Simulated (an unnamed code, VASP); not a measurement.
# Cross-check of Ga8Sb5P3 (GaP0.40Sb0.60, zinc blende) between VASP and the unnamed code, part 2 of 2

Wanted: the spread between two codes on one cell, functional and k mesh. The cell is invented: As first built, before any earlier steps moved the atoms or strained the cell (in the runner's words): 1x2x2 conventional cells of the GaSb type (32 atoms: 6 P, 16 Ga, 10 Sb); Sb/P share their sites, one random draw; start lattice by linear mixing of the end members' cells; atoms moved at random by 0.02 A. It may not be a known or stable phase. Of the first pair: The structure shown is the start of the unnamed-code relaxation below; VASP solves that cell, so the two are compared at the walk's first step.

VASP 6.6.1 and the unnamed code.

So far. Step 3 (VASP: single point, PBE, start cell, pair 1): The run ends at a pressure of 4.15 GPa, with forces up to 2.2 eV/Å.

**4. Side by side**

Known differences besides the potentials themselves: the data sets hold 388 valence electrons in the unnamed code (on its default PAW (the set named soft_2) files) and 288 in VASP; the cutoff is 420 eV in the unnamed code and 400 eV in VASP (PREC = Accurate, projectors in real space). Total energies have different zeros and are not compared.

Forces on 9 of the 32 atoms, those with the largest forces and the largest differences (eV/Å; atoms numbered as in POSCAR):

```
atom        unnamed x, y, z           VASP x, y, z
 Ga7  -0.282, -1.864, 0.162  -0.285, -1.876, 0.165
 Ga8   1.187, 0.877, -1.094   1.196, 0.880, -1.100
Ga12   0.681, 1.364, -1.013   0.684, 1.372, -1.019
Ga16  0.137, -0.361, -2.185  0.139, -0.362, -2.198
Ga17  0.106, -0.138, -2.072  0.107, -0.139, -2.085
Ga19   0.837, -1.258, 0.668   0.842, -1.270, 0.673
Ga20  -0.020, -0.012, 1.966  -0.021, -0.014, 1.980
Ga21  -1.768, 0.032, -0.067  -1.781, 0.031, -0.067
Sb25    0.015, 0.288, 0.297    0.018, 0.293, 0.311
```

The forces differ by 5.6 meV/Å r.m.s., which is 0.8 % of the r.m.s. force of 0.691 eV/Å (both taken over all components).

**5. The unnamed code: relaxation, PBE**

This run makes the geometry at which the two programs are then compared. The cell compared in this pair holds 839.94 Å³, against 801.22 Å³ for the pair before.

The structure compared here is the end of the unnamed-code relaxation.

This is the run of step 2 again, met here at its other cell.

**6. VASP: single point, PBE, relaxed cell, pair 2**

The same cell, functional, mesh and smearing now go to VASP, with its own data sets.

The input, INCAR:

```
SYSTEM = Ga8Sb5P3
PREC = Accurate
ENCUT = 500
EDIFF = 1E-06
NELM = 120
ISMEAR = -1
SIGMA = 0.01
LREAL = Auto
ALGO = Normal
GGA = PE
NBANDS = 168
LORBIT = 11
LWAVE = .FALSE.
LCHARG = .FALSE.
ISIF = 2
ISYM = 0
LASPH = .TRUE.
GGA_COMPAT = .FALSE.
EFERMI = MIDGAP
KPAR = 4
```

The input, POSCAR:

```
Ga8Sb5P3
1.0
    5.9383180000      0.0001540000     -0.0004330000
    0.0003080000     11.8863830000     -0.0008290000
   -0.0008660000     -0.0008290000     11.8996910000
P Ga Sb
6 16 10
Direct
    0.2508000000      0.3858800000      0.1213100000
    0.2484200000      0.3793400000      0.6302200000
    0.2463900000      0.8635800000      0.1149800000
    0.7504500000      0.6263700000      0.1153400000
    0.2479400000      0.6266100000      0.8843800000
    0.7508300000      0.8631400000      0.8857900000
    0.9953500000      0.9789500000      0.9993700000
    0.0183000000      0.2612000000      0.2384000000
    0.4734200000      0.9875400000      0.2365500000
    0.4800800000      0.2598200000      0.0092700000
    0.9951100000      0.0008400000      0.4974600000
    0.0172900000      0.2585800000      0.7444900000
    0.5304400000      0.9877700000      0.7673800000
    0.4819400000      0.2603900000      0.5104800000
    0.0123200000      0.5114000000      0.0060700000
    0.9952400000      0.7454900000      0.2281200000
    0.5092700000      0.5039700000      0.2302100000
    0.5010400000      0.7446100000      0.9989800000
    0.0145600000      0.4924200000      0.5092400000
    0.9977600000      0.7456800000      0.7745300000
    0.4600600000      0.5033400000      0.7562300000
    0.5009000000      0.7471900000      0.4991800000
    0.2519000000      0.1279800000      0.3710100000
    0.7489900000      0.1217900000      0.1220600000
    0.7488600000      0.3779200000      0.3723700000
    0.2495500000      0.1206800000      0.8793200000
    0.7472700000      0.1265600000      0.6299100000
    0.7482000000      0.3816300000      0.8780200000
    0.2476800000      0.6218100000      0.3668900000
    0.7485200000      0.8709100000      0.3650200000
    0.2488000000      0.8723600000      0.6348800000
    0.7484500000      0.6221500000      0.6346000000
```

The input, KPOINTS:

```
Points of the shifted mesh
12
Reciprocal
 0.0000000000  0.2500000000  0.2500000000 1
 0.0000000000  0.2500000000  0.7500000000 1
 0.0000000000  0.7500000000  0.2500000000 1
 0.0000000000  0.7500000000  0.7500000000 1
 0.3333333333  0.2500000000  0.2500000000 1
 0.3333333333  0.2500000000  0.7500000000 1
 0.3333333333  0.7500000000  0.2500000000 1
 0.3333333333  0.7500000000  0.7500000000 1
 0.6666666667  0.2500000000  0.2500000000 1
 0.6666666667  0.2500000000  0.7500000000 1
 0.6666666667  0.7500000000  0.2500000000 1
 0.6666666667  0.7500000000  0.7500000000 1
```

PAW data sets: P, Ga_d and Sb (PBE family, release 64).

Started as:

```bash
mpirun -np 4 vasp_std
```

Numbers of over 12 decimals in the logs are rounded to 6 here.

Log:

```text
[... set-up lines as in an earlier step ...]
 entering main loop
       N       E                     dE             d eps       ncg     rms          rms(c)
DAV:   1     0.320279995403E+04    0.32028E+04   -0.11317E+05  4040   0.222E+03
DAV:   2     0.606248304604E+03   -0.25966E+04   -0.25282E+04  4184   0.634E+02
DAV:   3    -0.513322444490E+02   -0.65758E+03   -0.61500E+03  4824   0.214E+02
DAV:   4    -0.122846590697E+03   -0.71514E+02   -0.69125E+02  4736   0.651E+01
[...]
DAV:  15    -0.126818445744E+03   -0.26314E-04   -0.22432E-04  5984   0.650E-02    0.684E-03
DAV:  16    -0.126818446355E+03   -0.61051E-06   -0.13046E-05  4280   0.252E-02    0.382E-03
DAV:  17    -0.126818445850E+03    0.50435E-06   -0.41835E-06  3616   0.177E-02
   1 F= -.12681845E+03 E0= -.12681845E+03  d E =-.115469E-14
```

Parts of OUTCAR (step 6):

```text
  Total        0.2448071      0.2400084      0.2810796     -0.0128245      0.0379177     -0.0271733
  in kB        0.4669666      0.4578131      0.5361559     -0.0244625      0.0723275     -0.0518327
  external PRESSURE =       0.4869785 kB  Pullay stress =       0.0000000 kB

 POSITION                                       TOTAL-FORCE (eV/Angst)
 -----------------------------------------------------------------------------------
      1.48934      4.58666      1.44312         0.000130      0.002910      0.004818
      1.47477      4.50850      7.49900         0.001907      0.005352     -0.002526
      1.46331     10.26479      1.36740         0.003184     -0.000672      0.001700
      4.45650      7.44529      1.37167        -0.001336      0.001136     -0.000514
      1.47177      7.44743     10.52322         0.004728      0.005695     -0.000333
      4.45817     10.25899     10.53959        -0.000957     -0.004768     -0.000052
      5.91014     11.63550     11.89095        -0.001576     -0.009997     -0.004981
      0.10855      3.10453      2.83666        -0.002321      0.005926     -0.003214
      2.81142     11.73816      2.81385        -0.005670     -0.001831     -0.001849
      2.85094      3.08839      0.10989         0.003883      0.006352     -0.002165
      5.90885      0.00973      5.91919        -0.003711     -0.000609      0.003376
      0.10211      3.07297      8.85898         0.001702      0.002658     -0.007550
      3.14956     11.74046      9.13054         0.004915     -0.002573      0.003481
      2.86155      3.09475      6.07413        -0.010368      0.004261      0.004397
[...]
-----------------------------------------------------------------------------------
    total drift:                                0.034075      0.010068      0.003426

  FREE ENERGIE OF THE ION-ELECTRON SYSTEM (eV)
  ---------------------------------------------------
  free  energy   TOTEN  =      -126.8184458504 eV

  energy  without entropy=     -126.8184458504  energy(sigma->0) =     -126.81844585

[... 1 part as in an earlier step ...]

[... 2 further parts left out ...]
[key lines of the parts left out:]
E-fermi :   4.9081
```

The run ends at a pressure of 0.05 GPa, with forces up to 0.012 eV/Å.

**7. Differences**

What differs besides the data sets and the points named for the pairs above, as far as they apply: the data sets hold 388 valence electrons in the unnamed code (on its default PAW (the set named soft_2) files) and 288 in VASP; the cutoff is 420 eV in the unnamed code and 500 eV in VASP (PREC = Accurate, projectors in real space); the unnamed code's pressure holds a Pulay correction, VASP's none. Total energies have different zeros and are not compared.

Both answers:

```
              quantity  unnamed  VASP  difference
        pressure (GPa)   -0.01   0.05       -0.05
gap on the k mesh (eV)   0.671  0.666      +0.006
```

The largest component of a force difference here is 8 meV/Å. A gap on the mesh is an upper bound, since the band edges may lie between its points.

**8. Outcome**

```
r.m.s. force difference (single point, PBE, start cell, pair 1)           : 0.82 % of the r.m.s. force
difference in gap on the k mesh (single point, PBE, relaxed cell, pair 2) : 0.0058 eV
```

In words: The r.m.s. force difference is 0.82 % of the r.m.s. force (single point, PBE, start cell, pair 1), within the 3 % picked in this series as the mark of a large difference. The data sets hold unlike numbers of valence electrons (388 in the unnamed code and 288 in VASP), so part of the differences may come from the potentials. Such differences can come from data sets, numerical settings and the points named under the comparisons, not from the functional's error against experiment.

[Lines on the potential files, build, host, timing and source positions are cut from VASP's logs without a mark.]

[Logs are printed without paths, hosts, clocks, repeated set-up lines and the standing remarks that a program may print on its own settings, such as how far it seeks lower states.]

[Hosts, paths, dates, database ids (printed as entryN), source tags and the programs' standing remarks are cut or masked in the printed files.]

[VASP runs that did not converge can be left out without a line of their own.]
